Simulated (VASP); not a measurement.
**Relaxed cell of MgCo3C: a test of cutoff and mesh**

How far does the relaxed cell of MgCo3C depend on cutoff and k mesh? The starting structure is a computed structure from the Materials Project. The first relaxation on each setting starts from this cell expanded by 3 % in volume.

Calculated with VASP 6.6.1; Kohn-Sham DFT with plane waves and PAW; PBEsol.

### 1. Set-up

The structure is cubic, space group Pm-3m (No. 221). Conventional cell: a = 3.762 Å, b = 3.762 Å, c = 3.762 Å, α = 90.00°, β = 90.00°, γ = 90.00°. Nearest to Co lie 2 C at 1.88 Å and 4 Mg at 2.66 Å and 8 Co at 2.66 Å. Nearest to Mg lie 12 Co at 2.66 Å. Nearest to C lie 6 Co at 1.88 Å. Farther neighbours are not listed.

As a file:

```cif
data_structure
_symmetry_space_group_name_H-M 'P 1'
_symmetry_Int_Tables_number 1
_cell_length_a 3.7624
_cell_length_b 3.7624
_cell_length_c 3.7624
_cell_angle_alpha 90.000
_cell_angle_beta 90.000
_cell_angle_gamma 90.000
_cell_volume 53.26
loop_
_atom_site_label
_atom_site_type_symbol
_atom_site_fract_x
_atom_site_fract_y
_atom_site_fract_z
_atom_site_occupancy
Co1 Co 0.50000 0.50000 0.00000 1
Co2 Co 0.50000 0.00000 0.50000 1
Co3 Co 0.00000 0.50000 0.50000 1
Mg4 Mg 0.00000 0.00000 0.00000 1
C5 C 0.50000 0.50000 0.50000 1
```

### 2. Reference relaxation

This run starts from the cell of an earlier relaxation, which isn't shown; the restart sets up the plane waves anew.

Input file INCAR:

```
SYSTEM = MgCo3C
PREC = Accurate
ENCUT = 520
EDIFF = 1E-06
NELM = 100
ISMEAR = 1
SIGMA = 0.15
LREAL = .FALSE.
ALGO = Normal
GGA = PS
NBANDS = 27
ISPIN = 2
MAGMOM = 2 -2 2 0 0
LASPH = .TRUE.
LMAXMIX = 4
LORBIT = 11
LWAVE = .FALSE.
LCHARG = .FALSE.
KPAR = 8
IBRION = 2
NSW = 50
ISIF = 3
EDIFFG = -0.006
```

Input file POSCAR:

```
MgCo3C
1.0
    3.7287057711      0.0000000000      0.0000000000
    0.0000000000      3.7286234821      0.0000000000
    0.0000000000      0.0000000000      3.7287057711
Co Mg C
3 1 1
Direct
    0.5000000000      0.5000000000      0.0000000000
    0.5000000000      0.0000000000      0.5000000000
    0.0000000000      0.5000000000      0.5000000000
    0.0000000000      0.0000000000      0.0000000000
    0.5000000000      0.5000000000      0.5000000000
```

Input file KPOINTS:

```
Automatic mesh
0
Gamma
8 8 8
0 0 0
```

Potentials, in the order of the species: Co, Mg and C (PBE family, release 64).

On the command line:

```bash
> mpirun -np 8 vasp_std
```

Output:

```text
[banner, memory and clock lines left out]
running    8 mpi-ranks, on    1 nodes
 distrk:  each k-point on    1 cores,    8 groups
 distr:  one band on    1 cores,    1 groups

 POSCAR found type information on POSCAR CoMgC
 POSCAR found :  3 types and       5 ions
|                                                                             |
|           W    W    AA    RRRRR   N    N  II  N    N   GGGG   !!!           |
|           W    W   A  A   R    R  NN   N  II  NN   N  G    G  !!!           |
|           W    W  A    A  R    R  N N  N  II  N N  N  G       !!!           |
|           W WW W  AAAAAA  RRRRR   N  N N  II  N  N N  G  GGG   !            |
|           WW  WW  A    A  R   R   N   NN  II  N   NN  G    G                |
|           W    W  A    A  R    R  N    N  II  N    N   GGGG   !!!           |
|                                                                             |
|     For optimal performance we recommend to set                             |
|       NCORE = 2 up to number-of-cores-per-socket                            |
|     NCORE specifies how many cores store one orbital (NPAR=cpu/NCORE).      |
|     This setting can greatly improve the performance of VASP for DFT.       |
|     The default, NCORE=1 might be grossly inefficient on modern             |
|     multi-core architectures or massively parallel machines. Do your        |
|     Unfortunately you need to use the default for GW and RPA                |
|     calculations (for HF NCORE is supported but not extensively tested      |
|     yet).                                                                   |
|                                                                             |

|                                                                             |
|               ----> ADVICE to this user running VASP <----                  |
|                                                                             |
|     You enforced a specific xc type in the INCAR file but a different       |
|     [... a line on the potential file left out ...]
|     I HOPE YOU KNOW WHAT YOU ARE DOING!                                     |
|                                                                             |

 LDA part: xc-table for (Slater+PW92), standard interpolation
 POSCAR, INCAR and KPOINTS ok, starting setup
 FFT: planning ... GRIDC
 FFT: planning ... GRID_SOFT
 FFT: planning ... GRID
 WAVECAR not read
 entering main loop
       N       E                     dE             d eps       ncg     rms          rms(c)
DAV:   1     0.217680084624E+03    0.21768E+03   -0.14341E+04  8268   0.145E+03
DAV:   2    -0.227896283864E+02   -0.24047E+03   -0.22252E+03  8156   0.306E+02
DAV:   3    -0.411239438595E+02   -0.18334E+02   -0.17273E+02  9111   0.102E+02
DAV:   4    -0.417309241273E+02   -0.60698E+00   -0.60339E+00  8960   0.182E+01
DAV:   5    -0.417470961613E+02   -0.16172E-01   -0.16170E-01  9519   0.277E+00    0.287E+01
DAV:   6    -0.409871422114E+02    0.75995E+00   -0.50124E+01  9727   0.121E+02    0.222E+01
DAV:   7    -0.362168787314E+02    0.47703E+01   -0.22183E+01  9590   0.915E+01    0.158E+01
DAV:   8    -0.357480417166E+02    0.46884E+00   -0.58279E+00  9917   0.487E+01    0.102E+01
DAV:   9    -0.351479016508E+02    0.60014E+00   -0.77398E-01 10542   0.212E+01    0.276E+00
DAV:  10    -0.351430527454E+02    0.48489E-02   -0.11210E-01 10502   0.465E+00    0.132E+00
DAV:  11    -0.351454720345E+02   -0.24193E-02   -0.27310E-02 12275   0.280E+00    0.609E-01
DAV:  12    -0.351457509253E+02   -0.27889E-03   -0.71683E-03 11665   0.976E-01    0.199E-01
DAV:  13    -0.351455739631E+02    0.17696E-03   -0.75200E-04 10851   0.408E-01    0.104E-01
DAV:  14    -0.351455581486E+02    0.15814E-04   -0.16444E-04 11170   0.195E-01    0.383E-02
DAV:  15    -0.351455610891E+02   -0.29405E-05   -0.28822E-05  9709   0.675E-02    0.168E-02
DAV:  16    -0.351455615459E+02   -0.45677E-06   -0.25649E-06  6116   0.275E-02
   1 F= -.35145562E+02 E0= -.35148161E+02  d E =-.351456E+02  mag=     1.0154
 curvature:   0.00 expect dE= 0.000E+00 dE for cont linesearch  0.000E+00
 trial: gam= 0.00000 g(F)=  0.000E+00 g(S)=  0.997E-05 ort = 0.000E+00 (trialstep = 0.100E+01)
 search vector abs. value=  0.997E-05
 reached required accuracy - stopping structural energy minimisation
```

Wall time 19 s (8 MPI ranks of Intel Xeon 6975P-C (Granite Rapids), shared host); peak memory 2.3 GiB.

The logs omit lines about the potential files and the build; timing stands in the text.

Parts of OUTCAR (step 2):

```text
ion  position               nearest neighbor table
   1  0.500  0.500  0.000-   5 1.86   5 1.86   2 2.64   2 2.64   4 2.64   2 2.64   4 2.64   2 2.64
                             4 2.64   4 2.64   3 2.64   3 2.64   3 2.64   3 2.64
   2  0.500  0.000  0.500-   5 1.86   5 1.86   1 2.64   1 2.64   1 2.64   3 2.64   3 2.64   1 2.64
                             3 2.64   3 2.64   4 2.64   4 2.64   4 2.64   4 2.64
   3  0.000  0.500  0.500-   5 1.86   5 1.86   2 2.64   4 2.64   2 2.64   4 2.64   4 2.64   2 2.64
                             4 2.64   2 2.64   1 2.64   1 2.64   1 2.64   1 2.64
   4  0.000  0.000  0.000-   1 2.64   3 2.64   3 2.64   1 2.64   3 2.64   3 2.64   1 2.64   1 2.64
                             2 2.64   2 2.64   2 2.64   2 2.64
   5  0.500  0.500  0.500-   2 1.86   2 1.86   3 1.86   1 1.86   1 1.86   3 1.86

  LATTYP: Found a simple tetragonal cell.
 ALAT       =     3.7287057711
 C/A-ratio  =     0.9999779309

 Subroutine GETGRP returns: Found 16 space group operations
 (whereof 16 operations were pure point group operations)

The static configuration has the point symmetry D_4h.

 Found     75 irreducible k-points:

   k-points           NKPTS =     75   k-points in BZ     NKDIM =     75   number of bands    NBANDS=     27

   dimension x,y,z NGX =    28 NGY =   28 NGZ =   28
   dimension x,y,z NGXF=    56 NGYF=   56 NGZF=   56

   ENCUT  =  520.0 eV  38.22 Ry    6.18 a.u.   6.93  6.93  6.93*2*pi/ulx,y,z

   NELECT =      33.0000    total number of electrons

 k-points in reciprocal lattice and weights: Automatic mesh
   0.00000000  0.00000000  0.00000000       0.002
   0.12500000  0.00000000  0.00000000       0.008
   0.25000000  0.00000000  0.00000000       0.008
   0.37500000  0.00000000  0.00000000       0.008
   0.50000000  0.00000000  0.00000000       0.004
   0.00000000  0.12500000  0.00000000       0.004
   0.12500000  0.12500000  0.00000000       0.016
   0.25000000  0.12500000  0.00000000       0.016
   0.37500000  0.12500000  0.00000000       0.016
[...]
0.50000000  0.37500000  0.50000000       0.004
   0.50000000  0.50000000  0.50000000       0.002

 average (electrostatic) potential at core
       1 -79.5901       2 -79.5904       3 -79.5901       4 -31.3700       5 -46.9521

 E-fermi :   8.5080

 spin component 1
 k-point     1 :       0.0000    0.0000    0.0000
  band No.  band energies     occupation
    ...
     15       7.6281      1.00000
     16       8.3313      1.03510
     17       8.3313      1.03510
     18       8.3321      1.03501
     19       8.5080      0.50018
     20      13.0488      0.00000
     21      14.3308      0.00000
     22      14.3308      0.00000
     23      14.3312      0.00000
     24      14.6612      0.00000
    ...

 k-point     2 :       0.1250    0.0000    0.0000
  band No.  band energies     occupation
    ...
     15       7.6330      1.00000
     16       8.3314      1.03509
     17       8.4408      0.84032
     18       8.4414      0.83796
     19       8.4417      0.83639
     20      13.1167      0.00000
     21      13.5984      0.00000
     22      14.4402      0.00000
     23      14.4406      0.00000
     24      14.7029      0.00000
    ...

 k-point     3 :       0.2500    0.0000    0.0000
  band No.  band energies     occupation
    ...
     13       7.5017      1.00000
     14       7.6265      1.00000
     15       7.6276      1.00000
     16       8.2517      1.01816
     17       8.3318      1.03505
     18       8.7435     -0.02445
     19       8.7437     -0.02440
     20      13.1888      0.00000
     21      13.3024      0.00000
     22      14.7138      0.00000
    ...

 k-point     4 :       0.3750    0.0000    0.0000
  band No.  band energies     occupation
    ...
     13       7.4044      1.00000
     14       7.6090      1.00000
     15       7.6099      1.00000
     16       7.9934      1.00001
     17       8.3321      1.03500
     18       9.0872     -0.00000
     19       9.0873     -0.00000
     20      13.0501      0.00000
     21      13.4907      0.00000
     22      15.0058      0.00000
    ...

 k-point     5 :       0.5000    0.0000    0.0000
  band No.  band energies     occupation
    ...
     13       7.3617      1.00000
     14       7.6001      1.00000
     15       7.6009      1.00000
     16       7.8522      1.00000
     17       8.3323      1.03499
     18       9.2405     -0.00000
     19       9.2407     -0.00000
     20      13.0186      0.00000
     21      13.5650      0.00000
     22      15.1347      0.00000
    ...

 k-point     6 :       0.0000    0.1250    0.0000
  band No.  band energies     occupation
    ...
     15       7.6331      1.00000
     16       8.3322      1.03500
     17       8.4405      0.84130
     18       8.4405      0.84130
     19       8.4418      0.83606
     20      13.1167      0.00000
     21      13.5987      0.00000
     22      14.4403      0.00000
     23      14.4403      0.00000
     24      14.7025      0.00000
    ...

  Total       -0.0194006     -0.0167596     -0.0194006     -0.0000000      0.0000000      0.0000000
  in kB       -0.5995984     -0.5179768     -0.5995984     -0.0000000      0.0000000      0.0000000
  external PRESSURE =      -0.5723912 kB  Pullay stress =       0.0000000 kB

  energy-cutoff  :      520.00
  volume of cell :       51.84
      direct lattice vectors                 reciprocal lattice vectors
     3.728705771  0.000000000  0.000000000     0.268189571  0.000000000  0.000000000
     0.000000000  3.728623482  0.000000000     0.000000000  0.268195490  0.000000000
     0.000000000  0.000000000  3.728705771     0.000000000  0.000000000  0.268189571

 POSITION                                       TOTAL-FORCE (eV/Angst)
 -----------------------------------------------------------------------------------
      1.86435      1.86431      0.00000         0.000000      0.000000      0.000000
      1.86435      0.00000      1.86435         0.000000      0.000000      0.000000
      0.00000      1.86431      1.86435         0.000000      0.000000      0.000000
      0.00000      0.00000      0.00000         0.000000      0.000000      0.000000
      1.86435      1.86431      1.86435         0.000000      0.000000      0.000000
 -----------------------------------------------------------------------------------
    total drift:                                0.000000      0.000000      0.000000

  FREE ENERGIE OF THE ION-ELECTRON SYSTEM (eV)
  ---------------------------------------------------
  free  energy   TOTEN  =       -35.1455615459 eV

  energy  without entropy=      -35.1533590998  energy(sigma->0) =      -35.14816073

 reached required accuracy - stopping structural energy minimisation

 total charge
# of ion       s       p       d       tot
------------------------------------------
    1        0.456   0.613   7.483   8.552
    2        0.456   0.613   7.483   8.552
    3        0.456   0.613   7.483   8.552
    4        0.208   0.192   0.047   0.447
    5        0.890   1.566   0.000   2.456
--------------------------------------------------
tot          2.467   3.597  22.496  28.559

 magnetization (x)
# of ion       s       p       d       tot
------------------------------------------
    1       -0.002  -0.011   0.387   0.374
    2       -0.002  -0.010   0.389   0.376
    3       -0.002  -0.011   0.387   0.374
    4       -0.003  -0.007  -0.002  -0.013
    5       -0.003  -0.027   0.000  -0.030
--------------------------------------------------
tot         -0.014  -0.066   1.161   1.082

[... 6 further parts left out ...]
```

CONTCAR:

```
MgCo3C
   1.00000000000000
     3.7287057711000000    0.0000000000000000    0.0000000000000000
     0.0000000000000000    3.7286234821000002    0.0000000000000000
     0.0000000000000000    0.0000000000000000    3.7287057711000000
  Co              Mg              C
     3     1     1
Direct
     0.5000000000000000    0.5000000000000000    0.0000000000000000
     0.5000000000000000    0.0000000000000000    0.5000000000000000
     0.0000000000000000    0.5000000000000000    0.5000000000000000
     0.0000000000000000    0.0000000000000000    0.0000000000000000
     0.5000000000000000    0.5000000000000000    0.5000000000000000
```

The PAW data sets were made with PBE, which is usual practice but a small mismatch for other functionals. The run keeps the 16 symmetry operations of its start, so it cannot find a distortion of lower symmetry.

The reference relaxation ends at 10.368 Å³ an atom.

### 3. Relaxation with a cutoff of 400 eV

Against step 2 the input has ENCUT = 400. This run starts from the cell of an earlier relaxation, which isn't shown; the restart sets up the plane waves anew.

INCAR, as its differences from that of step 2:

```diff
@@ -2,3 +2,3 @@
 PREC = Accurate
-ENCUT = 520
+ENCUT = 400
 EDIFF = 1E-06
```

POSCAR, as its differences from that of step 2:

```diff
@@ -2,5 +2,5 @@
 1.0
-    3.7287057711      0.0000000000      0.0000000000
-    0.0000000000      3.7286234821      0.0000000000
-    0.0000000000      0.0000000000      3.7287057711
+    3.7254874336      0.0000000000      0.0000000000
+    0.0000000000      3.7254653167      0.0000000000
+    0.0000000000      0.0000000000      3.7254874336
 Co Mg C
```

KPOINTS is that of step 2.

On the command line:

```bash
> mpirun -np 8 vasp_std
```

Output:

```text
[banner, memory and clock lines left out]
running    8 mpi-ranks, on    1 nodes
[...]
[... a notice as in an earlier step ...]

 [... a notice as in an earlier step ...]

 LDA part: xc-table for (Slater+PW92), standard interpolation
 POSCAR, INCAR and KPOINTS ok, starting setup
[...]
entering main loop
       N       E                     dE             d eps       ncg     rms          rms(c)
DAV:   1     0.191942178747E+03    0.19194E+03   -0.12058E+04  8356   0.119E+03
DAV:   2    -0.254691308312E+02   -0.21741E+03   -0.20073E+03  8186   0.279E+02
DAV:   3    -0.412211465024E+02   -0.15752E+02   -0.14929E+02  9176   0.908E+01
DAV:   4    -0.417158807425E+02   -0.49473E+00   -0.49250E+00  8852   0.160E+01
[...]
DAV:  14    -0.351566223350E+02    0.16269E-04   -0.14528E-04 11163   0.185E-01    0.375E-02
DAV:  15    -0.351566249907E+02   -0.26556E-05   -0.24912E-05  9650   0.627E-02    0.163E-02
DAV:  16    -0.351566255257E+02   -0.53502E-06   -0.24036E-06  5890   0.273E-02
[...]
DAV:   6    -0.351566190118E+02    0.14345E-04   -0.95266E-06 10723   0.640E-02    0.124E-02
DAV:   7    -0.351566184383E+02    0.57354E-06   -0.18727E-06  6412   0.122E-02
   2 F= -.35156618E+02 E0= -.35159215E+02  d E =0.708741E-05  mag=     1.0134
 trial-energy change:    0.000007  1 .order    0.000032   -0.000155    0.000218
 step:   0.5137(harm=  0.4157)  dis= 0.00000  next Energy=   -35.156669 (dE=-0.432E-04)
[...]
N       E                     dE             d eps       ncg     rms          rms(c)
DAV:   1    -0.351571314818E+02   -0.51247E-03   -0.46029E-03  8626   0.970E-01    0.181E-01
DAV:   2    -0.351571082620E+02    0.23220E-04   -0.34313E-03  8938   0.103E+00    0.145E-01
DAV:   3    -0.351566794437E+02    0.42882E-03   -0.10356E-03  8814   0.583E-01    0.354E-02
DAV:   4    -0.351566848967E+02   -0.54530E-05   -0.57373E-05 11750   0.157E-01    0.534E-02
DAV:   5    -0.351566664596E+02    0.18437E-04   -0.30070E-05  9763   0.141E-01    0.159E-02
DAV:   6    -0.351566628921E+02    0.35676E-05   -0.23905E-06  6301   0.250E-02    0.595E-03
DAV:   7    -0.351566626740E+02    0.21808E-06   -0.43441E-07  4875   0.544E-03
   3 F= -.35156663E+02 E0= -.35159260E+02  d E =-.371483E-04  mag=     1.0139
[...]
reached required accuracy - stopping structural energy minimisation
```

Run time: 23 s. Hardware: 8 MPI ranks; peak memory 1.8 GiB; 2.4 min of CPU time.

Parts of OUTCAR (step 3):

```text
  Total       -0.0010204      0.0006371     -0.0010204      0.0000000     -0.0000000      0.0000000
  in kB       -0.0316527      0.0197640     -0.0316527      0.0000000     -0.0000000      0.0000000
  external PRESSURE =      -0.0145138 kB  Pullay stress =       0.0000000 kB

 POSITION                                       TOTAL-FORCE (eV/Angst)
 -----------------------------------------------------------------------------------
      1.86206      1.86206     -0.00000         0.000000      0.000000      0.000000
      1.86206      0.00000      1.86206        -0.000000     -0.000000      0.000000
     -0.00000      1.86206      1.86206        -0.000000     -0.000000      0.000000
      0.00000      0.00000      0.00000         0.000000      0.000000      0.000000
      1.86206      1.86206      1.86206         0.000000      0.000000      0.000000
 -----------------------------------------------------------------------------------
    total drift:                                0.000000     -0.000000     -0.000000

  FREE ENERGIE OF THE ION-ELECTRON SYSTEM (eV)
  ---------------------------------------------------
  free  energy   TOTEN  =       -35.1566626740 eV

  energy  without entropy=      -35.1644544464  energy(sigma->0) =      -35.15925993

 magnetization (x)
# of ion       s       p       d       tot
------------------------------------------
    1       -0.002  -0.011   0.387   0.374
    2       -0.002  -0.011   0.387   0.374
    3       -0.002  -0.011   0.387   0.374
    4       -0.003  -0.007  -0.002  -0.013
    5       -0.003  -0.027   0.000  -0.030
--------------------------------------------------
tot         -0.013  -0.065   1.158   1.079

[... 2 parts as in an earlier step ...]

[... 2 further parts left out ...]
[key lines of the parts left out:]
E-fermi :   8.5540
```

With a cutoff of 400 eV the cell ends at 10.330 Å³ an atom, -0.37 % from the reference.

[end of part 1 of 2]

[Lines on the potential files, build, host, timing and source positions are cut from VASP's logs without a mark.]

[Logs are printed without paths, hosts, clocks, repeated set-up lines and the standing remarks that a program may print on its own settings, such as how far it seeks lower states.]

[Hosts, paths, dates, database ids (printed as entryN), source tags and the programs' standing remarks are cut or masked in the printed files.]
